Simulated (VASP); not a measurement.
# FeNiPt2 (P4/mmm) in VASP: single point with LDA

Aim: the single point of FeNiPt2 with LDA.

All numbers are computed with VASP 6.6.1; they aren't measurements. Logs are shortened: lines on timing, memory, paths and dates and some standing lists are left out, and cuts for length are marked.

## Step 1: The cell of the first run

It takes space group P4/mmm (No. 123, tetragonal). Conventional cell: a = 3.858 Å, b = 3.858 Å, c = 3.640 Å, α = 90.00°, β = 90.00°, γ = 90.00°. Fe (site symmetry 4/mmm) has 8 Pt at 2.65 Å and 4 Ni at 2.73 Å within 3.5 Å. Within 3.5 Å of Ni (site symmetry 4/mmm) lie 8 Pt at 2.65 Å and 4 Fe at 2.73 Å. Pt (site symmetry mmm) has 4 Fe at 2.65 Å and 4 Ni at 2.65 Å and 4 Pt at 2.73 Å within 3.5 Å.

## Step 2: Single point, LDA, collinear spin, antiferromagnetic start

File INCAR:

```
SYSTEM = FeNiPt2
  ALGO = Normal
  EDIFF = 1E-6
  ENCUT = 520
  ISIF = 2
  ISMEAR = -1
  ISPIN = 2
  KPAR = 4
  LASPH = .TRUE.
  LCHARG = .TRUE.
  LMAXMIX = 4
  LORBIT = 11
  LREAL = .FALSE.
  LVHAR = .TRUE.
  LWAVE = .FALSE.
  MAGMOM = 2.8 -2.8 1 -1 0 0 0 0
  NBANDS = 52
  NELM = 150
  PREC = Accurate
  SIGMA = 0.05
```

File KPOINTS:

```
k-points
0
G
  12 12 6
  0 0 0
```

File POSCAR:

```
FeNiPt2
1.0
    3.8579134000      0.0000000000      0.0000000000
    0.0000000000      3.8579134000      0.0000000000
    0.0000000000      0.0000000000      7.2792542800
Fe Ni Pt
2 2 4
Direct
    0.0000000000      0.0000000000      0.0000000000
    0.0000000000      0.0000000000      0.5000000000
    0.5000000000      0.5000000000      0.0000000000
    0.5000000000      0.5000000000      0.5000000000
    0.5000000000      0.0000000000      0.2500000000
    0.5000000000      0.0000000000      0.7500000000
    0.0000000000      0.5000000000      0.2500000000
    0.0000000000      0.5000000000      0.7500000000
```

Potentials or basis: VASP PAW LDA potentials, release 64 (Fe, Ni, Pt).

Command:

```bash
$ cat potpaw_LDA.64/Fe/POTCAR potpaw_LDA.64/Ni/POTCAR potpaw_LDA.64/Pt/POTCAR > POTCAR
$ mpirun -np 4 vasp_std > vasp.out
```

OUTCAR:

```text
SYSTEM = FeNiPt2
   EDIFF = 1E-6
   ENCUT = 520
   ISIF = 2
   ISMEAR = -1
   ISPIN = 2
   LASPH = .TRUE.
   LORBIT = 11
   LREAL = .FALSE.
   NELM = 150
   PREC = Accurate

 ion  position               nearest neighbor table
   1  0.000  0.000  0.000-   5 2.65   6 2.65   7 2.65   8 2.65   7 2.65   8 2.65   5 2.65   6 2.65
                             3 2.73   3 2.73   3 2.73   3 2.73
   2  0.000  0.000  0.500-   5 2.65   6 2.65   7 2.65   8 2.65   7 2.65   8 2.65   5 2.65   6 2.65
                             4 2.73   4 2.73   4 2.73   4 2.73
   3  0.500  0.500  0.000-   5 2.65   6 2.65   7 2.65   8 2.65   5 2.65   6 2.65   7 2.65   8 2.65
                             1 2.73   1 2.73   1 2.73   1 2.73
   4  0.500  0.500  0.500-   5 2.65   6 2.65   7 2.65   8 2.65   5 2.65   6 2.65   7 2.65   8 2.65
                             2 2.73   2 2.73   2 2.73   2 2.73
   5  0.500  0.000  0.250-   1 2.65   2 2.65   3 2.65   4 2.65   3 2.65   4 2.65   1 2.65   2 2.65
                             7 2.73   7 2.73   7 2.73   7 2.73
   6  0.500  0.000  0.750-   1 2.65   2 2.65   3 2.65   4 2.65   3 2.65   4 2.65   1 2.65   2 2.65
                             8 2.73   8 2.73   8 2.73   8 2.73
   7  0.000  0.500  0.250-   1 2.65   2 2.65   3 2.65   4 2.65   1 2.65   2 2.65   3 2.65   4 2.65
                             5 2.73   5 2.73   5 2.73   5 2.73
   8  0.000  0.500  0.750-   1 2.65   2 2.65   3 2.65   4 2.65   1 2.65   2 2.65   3 2.65   4 2.65
                             6 2.73   6 2.73   6 2.73   6 2.73
[... 7 lines left out ...]
 A1 = (   3.8579134000,   0.0000000000,   0.0000000000)
 A2 = (   0.0000000000,   3.8579134000,   0.0000000000)
 A3 = (   0.0000000000,   0.0000000000,   7.2792542800)

Analysis of symmetry for initial positions (statically):
=====================================================================
 Subroutine PRICEL returns following result:

  LATTYP: Found a simple tetragonal cell.
 ALAT       =     3.8579134000
 C/A-ratio  =     0.9434185692
[... 12 lines left out ...]
 Subroutine GETGRP returns: Found 16 space group operations
 (whereof 16 operations were pure point group operations)
 out of a pool of 16 trial point group operations.

The static configuration has the point symmetry D_4h.

Analysis of symmetry for dynamics (positions and initial velocities):
=====================================================================
 Subroutine PRICEL returns following result:

  LATTYP: Found a simple tetragonal cell.
 ALAT       =     3.8579134000
 C/A-ratio  =     0.9434185692
[... 12 lines left out ...]
 Subroutine GETGRP returns: Found 16 space group operations
 (whereof 16 operations were pure point group operations)
 out of a pool of 16 trial point group operations.

The dynamic configuration has the point symmetry D_4h.

Analysis of structural, dynamic, and magnetic symmetry:
=====================================================================
 Subroutine PRICEL returns following result:

  LATTYP: Found a simple tetragonal cell.
 ALAT       =     3.8579134000
 C/A-ratio  =     0.9434185692
[... 12 lines left out ...]
 Subroutine GETGRP returns: Found 16 space group operations
 (whereof 16 operations were pure point group operations)
 out of a pool of 16 trial point group operations.

The overall configuration has the point symmetry D_4h.

 Subroutine INISYM returns: Found 16 space group operations
 (whereof 16 operations are pure point group operations),
 and found     2 'primitive' translations

----------------------------------------------------------------------------------------

                                     Primitive cell

  volume of cell :      54.1704

  direct lattice vectors                    reciprocal lattice vectors
     3.857913400  0.000000000  0.000000000     0.259207477  0.000000000  0.000000000
     0.000000000  3.857913400  0.000000000     0.000000000  0.259207477  0.000000000
     0.000000000  0.000000000  3.639627140     0.000000000  0.000000000  0.274753419

  length of vectors
     3.857913400  3.857913400  3.639627140     0.259207477  0.259207477  0.274753419

  position of ions in fractional coordinates (direct lattice)
     0.000000000  0.000000000  0.000000000
     0.500000000  0.500000000  0.000000000
     0.500000000  0.000000000  0.500000000
     0.000000000  0.500000000  0.500000000

  ion indices of the primitive-cell ions
   primitive index   ion index
                 1           1
                 2           3
                 3           5
                 4           7

----------------------------------------------------------------------------------------

 KPOINTS: k-points

Automatic generation of k-mesh.
 Grid dimensions read from file:
 generate k-points for:   12   12    6

 Generating k-lattice:

  Cartesian coordinates                     Fractional coordinates (reciprocal lattice)
     0.021600623  0.000000000  0.000000000     0.083333333  0.000000000  0.000000000
     0.000000000  0.021600623  0.000000000     0.000000000  0.083333333  0.000000000
     0.000000000  0.000000000  0.022896118     0.000000000  0.000000000  0.166666667

  Length of vectors
     0.021600623  0.021600623  0.022896118

  Shift w.r.t. Gamma in fractional coordinates (k-lattice)
     0.000000000  0.000000000  0.000000000

 Subroutine IBZKPT returns following result:
 ===========================================

 Found    112 irreducible k-points:

 Following reciprocal coordinates:
            Coordinates               Weight
  0.000000  0.000000  0.000000      1.000000
  0.083333  0.000000  0.000000      4.000000
  0.166667  0.000000  0.000000      4.000000
  0.250000  0.000000  0.000000      4.000000
  0.333333  0.000000  0.000000      4.000000
  0.416667  0.000000  0.000000      4.000000
[... 16 lines left out ...]
  0.333333  0.333333  0.000000      4.000000
  0.416667  0.333333  0.000000      8.000000
 [... further k-points ...]
   k-points           NKPTS =    112   k-points in BZ     NKDIM =    112   number of bands    NBANDS=     52
   number of dos      NEDOS =    301   number of ions     NIONS =      8
   total plane-waves  NPLWV =  48600
   dimension x,y,z NGX =    30 NGY =   30 NGZ =   54
   dimension x,y,z NGXF=    60 NGYF=   60 NGZF=  108
   ions per type =               2   2   4
   NGX,Y,Z   is equivalent  to a cutoff of  12.93, 12.93, 12.33 a.u.
   NGXF,Y,Z  is equivalent  to a cutoff of  25.86, 25.86, 24.67 a.u.
 SYSTEM =  FeNiPt2
   PREC   = accura    normal or accurate (medium, high low for compatibility)
   ISTART =      0    job   : 0-new  1-cont  2-samecut
   ICHARG =      2    charge: 1-file 2-atom 10-const
   ISPIN  =      2    spin polarized calculation?
   LNONCOLLINEAR =      F non collinear calculations
   LSORBIT =      F    spin-orbit coupling
   LASPH  =      T    aspherical Exc in radial PAW
   ENCUT  =  520.0 eV  38.22 Ry    6.18 a.u.   7.17  7.17 13.53*2*pi/ulx,y,z
   NELM   =    150;   NELMIN=  2; NELMDL= -5     # of ELM steps
   EDIFF  = 0.1E-05   stopping-criterion for ELM
   LREAL  =      F    real-space projection
   EDIFFG = 0.1E-04   stopping-criterion for IOM
   NSW    =      0    number of steps for IOM
   IBRION =     -1    ionic relax: 0-MD 1-quasi-New 2-CG
   NFREE  =      0    steps in history (QN), initial steepest desc. (CG)
   ISIF   =      2    stress and relaxation
   ISYM   =      2    0-nonsym 1-usesym 2-fastsym
   POTIM  = 0.5000    time-step for ionic-motion
   TEBEG  =    0.0;   TEEND  =   0.0 temperature during run
   PSTRESS=    0.0 pullay stress
   NELECT =      76.0000    total number of electrons
   NUPDOWN=      -1.0000    fix difference up-down
   EMIN   =  10.00;   EMAX   =-10.00  energy-range for DOS
   EFERMI =   0.00;   METHOD = LEGACY
   ISMEAR =    -1;   SIGMA  =   0.05  broadening in eV -4-tet -1-fermi 0-gaus
   EFERMI_NEDOS =   21; number of points for ismear=-14 and -15
   IALGO  =     38    algorithm
   IMIX   =      4    mixing-type and parameters
     AMIX     =   0.40;   BMIX     =  1.00
     AMIX_MAG =   1.60;   BMIX_MAG =  1.00
  volume/ion in A,a.u.               =      13.54        91.39
  Fermi-wavevector in a.u.,A,eV,Ry     =   1.454617  2.748828 28.788724  2.115911
  Thomas-Fermi vector in A             =   2.571747
   LORBIT       =     11    0 simple, 1 ext, 2 COOP (PROOUT), +10 PAW based schemes
   GGA     = CA    functional components
   LHFCALC =     F    Hartree Fock is set to
   AEXX    =    0.0000 exact exchange contribution
   IVDW    =     0    specifies the selected vdW correction
   LEPSILON=     F    determine dielectric tensor
   LRPA    =     F    only Hartree local field effects (RPA)
 spin polarized calculation
  energy-cutoff  :      520.00
  volume of cell :      108.34
 maximum number of plane-waves:      2936
 NGX is ok and might be reduce to    30
   NGX = 15   NGY = 15   NGZ = 27

 number of electron      75.9999991 magnetization      -0.0000000

 number of electron      75.9999991 magnetization       0.0000000

 Free energy of the ion-electron system (eV)
  ---------------------------------------------------
  ext. energy  EPLUGINS =         0.00000000
  ---------------------------------------------------
  free energy    TOTEN  =       -62.62736496 eV

  energy without entropy =      -62.55592487  energy(sigma->0) =      -62.59164492

 E-fermi :   9.2151     XC(G=0): -13.4087

 val. band max:        9.2126339096   @ k =   0.3333   0.3333   0.5000
 cond. band min:       9.2166294882   @ k =   0.2500   0.0833   0.3333
 fundamental gap:      0.0039955785
 Fermi energy:         9.2151089989

 spin component 1

 k-point     1 :       0.0000    0.0000    0.0000
  band No.  band energies     occupation
      1      -0.3343      1.00000
      2       1.6039      1.00000
      3       2.5100      1.00000
      4       3.2269      1.00000
      5       3.2394      1.00000
      6       3.2878      1.00000
[... 1261 lines left out ...]
     49      14.6545      0.00000
     50      16.0614      0.00000

 [... further k-points ...]

 spin component 2

 k-point     1 :       0.0000    0.0000    0.0000
  band No.  band energies     occupation
      1      -0.3343      1.00000
      2       1.6039      1.00000
      3       2.5100      1.00000
      4       3.2269      1.00000
      5       3.2394      1.00000
      6       3.2878      1.00000
[... 1261 lines left out ...]
     49      14.6545      0.00000
     50      16.0614      0.00000

 [... further k-points ...]

 [bands above 50 left out]

------------------------ aborting loop because EDIFF is reached ----------------------------------------

  FORCE on cell =-STRESS in cart. coord.  units (eV):
  Direction    XX          YY          ZZ          XY          YZ          ZX
  --------------------------------------------------------------------------------------
  -------------------------------------------------------------------------------------
  Total       -9.1539828     -9.1539828     -9.3432064      0.0000000      0.0000000      0.0000000
  in kB     -135.3719961   -135.3719961   -138.1702958      0.0000000      0.0000000      0.0000000
  external PRESSURE =    -136.3047626 kB  Pullay stress =       0.0000000 kB

 VOLUME and BASIS-vectors are now :
 -----------------------------------------------------------------------------
  energy-cutoff  :      520.00
  volume of cell :      108.34
      direct lattice vectors                 reciprocal lattice vectors
     3.857913400  0.000000000  0.000000000     0.259207477  0.000000000  0.000000000
     0.000000000  3.857913400  0.000000000     0.000000000  0.259207477  0.000000000
     0.000000000  0.000000000  7.279254280     0.000000000  0.000000000  0.137376709

 POSITION                                       TOTAL-FORCE (eV/Angst)
 -----------------------------------------------------------------------------------
      0.00000      0.00000      0.00000         0.000000     -0.000000      0.000000
      0.00000      0.00000      3.63963         0.000000     -0.000000      0.000000
      1.92896      1.92896      0.00000        -0.000000      0.000000      0.000000
      1.92896      1.92896      3.63963        -0.000000      0.000000      0.000000
      1.92896      0.00000      1.81981         0.000000     -0.000000      0.000000
      1.92896      0.00000      5.45944         0.000000     -0.000000     -0.000000
      0.00000      1.92896      1.81981         0.000000     -0.000000      0.000000
      0.00000      1.92896      5.45944         0.000000     -0.000000     -0.000000
 -----------------------------------------------------------------------------------
    total drift:                                0.000000      0.000000      0.000000

  FREE ENERGIE OF THE ION-ELECTRON SYSTEM (eV)
  ---------------------------------------------------
  free  energy   TOTEN  =       -62.6273649618 eV

  energy  without entropy=      -62.5559248709  energy(sigma->0) =      -62.59164492

 total charge

# of ion       s       p       d       tot
------------------------------------------
    1        0.423   0.457   6.100   6.980
    2        0.423   0.457   6.100   6.980
    3        0.438   0.457   8.343   9.238
    4        0.438   0.457   8.343   9.238
    5        0.706   0.643   8.037   9.386
    6        0.706   0.643   8.037   9.386
    7        0.706   0.643   8.037   9.386
    8        0.706   0.643   8.037   9.386
--------------------------------------------------
tot          4.545   4.401  61.035  69.980

 magnetization (x)

# of ion       s       p       d       tot
------------------------------------------
    1        0.022   0.009   2.999   3.030
    2       -0.022  -0.009  -2.999  -3.030
    3       -0.003  -0.003   0.296   0.290
    4        0.003   0.003  -0.296  -0.290
    5        0.000   0.000   0.000   0.000
    6        0.000   0.000   0.000   0.000
    7        0.000   0.000   0.000   0.000
    8        0.000   0.000   0.000   0.000
--------------------------------------------------
tot          0.000   0.000   0.000   0.000
```

It took 5.3 min on 4 MPI ranks of Intel Xeon Platinum 8559C (Emerald Rapids), shared host; peak memory 0.87 GiB.

Results:

| Item | Value |
| --- | --- |
| Free energy | -62.6274 eV |
| Pressure | -13.6 GPa |
| Band gap on the k mesh | zero (filled and empty bands overlap) |
| Net moment | 0.00 μB per cell |
| Site moments | Fe +3.03, -3.03; Ni +0.29, -0.29; Pt +0.00 μB |
| Valence electrons inside the program's atomic spheres | Fe 6.98; Ni 9.24; Pt 9.39 |

Stress tensor (GPa, compression positive):
```
-13.54   0.00   0.00
  0.00 -13.54   0.00
  0.00   0.00 -13.82
```

Levels at points of the mesh, in eV from the Fermi level:
Spin up:
```csv
k point,band 35,band 36,band 37,band 38,band 39,band 40,band 41,band 42
"(0.00, 0.00, 0.00)",0.21,0.21,0.62,0.71,0.71,0.72,0.84,0.90
"(0.50, 0.00, 0.00)",-1.11,-0.91,-0.54,-0.45,0.15,0.21,0.29,1.01
"(0.50, 0.50, 0.00)",-0.43,-0.40,-0.39,-0.26,-0.03,-0.03,0.13,0.59
"(0.00, 0.00, 0.50)",-0.31,-0.02,0.01,0.30,0.30,0.65,0.68,0.72
"(0.50, 0.00, 0.50)",-0.75,-0.71,-0.35,-0.25,-0.22,0.26,0.31,0.63
"(0.50, 0.50, 0.50)",-0.82,-0.40,-0.26,0.12,0.18,0.28,0.28,0.77
```
Spin down:
```tsv
k point	band 34	band 35	band 36	band 37	band 38	band 39	band 40	band 41	band 42	band 43
(0.00, 0.00, 0.00)	-0.01	0.21	0.21	0.62	0.71	0.71	0.72	0.84	0.90	0.90
(0.50, 0.00, 0.00)	-1.14	-1.11	-0.91	-0.54	-0.45	0.15	0.21	0.29	1.01	1.13
(0.50, 0.50, 0.00)	-0.43	-0.43	-0.40	-0.39	-0.26	-0.03	-0.03	0.13	0.59	0.59
(0.00, 0.00, 0.50)	-0.38	-0.31	-0.02	0.01	0.30	0.30	0.65	0.68	0.72	0.72
(0.50, 0.00, 0.50)	-0.94	-0.75	-0.71	-0.35	-0.25	-0.22	0.26	0.31	0.63	0.73
(0.50, 0.50, 0.50)	-0.89	-0.82	-0.40	-0.26	0.12	0.18	0.28	0.28	0.77	1.33
```

Caveat: spin-orbit coupling is left out, which moves the levels of the heavy elements.
